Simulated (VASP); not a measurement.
A run of VASP 6.6.1 is set up as follows.

INCAR

```
ALGO = Normal
EDIFF = 1E-6
ENCUT = 500
GGA = PS
GGA_COMPAT = F
ISIF = 2
ISMEAR = 0
LASPH = T
LCHARG = F
LDAU = T
LDAUJ = 0 0 0
LDAUL = 2 -1 -1
LDAUPRINT = 1
LDAUTYPE = 2
LDAUU = 5 0 0
LMAXMIX = 4
LREAL = F
LWAVE = F
NBANDS = 19
NELM = 200
PREC = Accurate
SIGMA = 0.01
```

The input KPOINTS:

```
k-points
0
Gamma
  6 6 4
```

File POSCAR:

```
TiTeS
1.0
    3.6035010000      0.0000000000      0.0000000000
   -1.8017510000      3.1207240000      0.0000000000
    0.0000000000      0.0000000000      6.5255860000
Ti Te S
1 1 1
Direct
    0.3333333333      0.6666666667      0.0332650000
    0.0000000000      0.0000000000      0.7470100000
    0.6666666667      0.3333333333      0.2197240000
```

Potentials or basis: VASP PAW PBE potentials, release 64 (Ti_sv, Te, S).

Run with:

```bash
$ cat potpaw_PBE.64/Ti_sv/POTCAR potpaw_PBE.64/Te/POTCAR potpaw_PBE.64/S/POTCAR > POTCAR
$ mpirun -np 1 vasp_std > vasp.out
```

(1) What does it give for the band gap on the k mesh?

(2) What does it give for the pressure?

(3) Estimate the largest force.

## Answers

(1) zero (bands 12 and 13 overlap by 0.26 eV).

(2) 0.8 GPa.

(3) 0.473 eV/Å.

Caveat: the PAW data sets were made with another functional, which shifts forces and pressure a little; spin-orbit coupling is left out, which moves the levels of the heavy elements; this functional lacks dispersion, which binds layers or chains, so the pressure and a relaxed spacing across them are unreliable; U without spin polarisation on a metal has little footing.

Time and hardware: the PBEsol+U single point behind this (3 atoms in its input) needed 66 s (wall time) on one MPI rank of Intel Xeon 8259CL. The host was shared with other jobs.
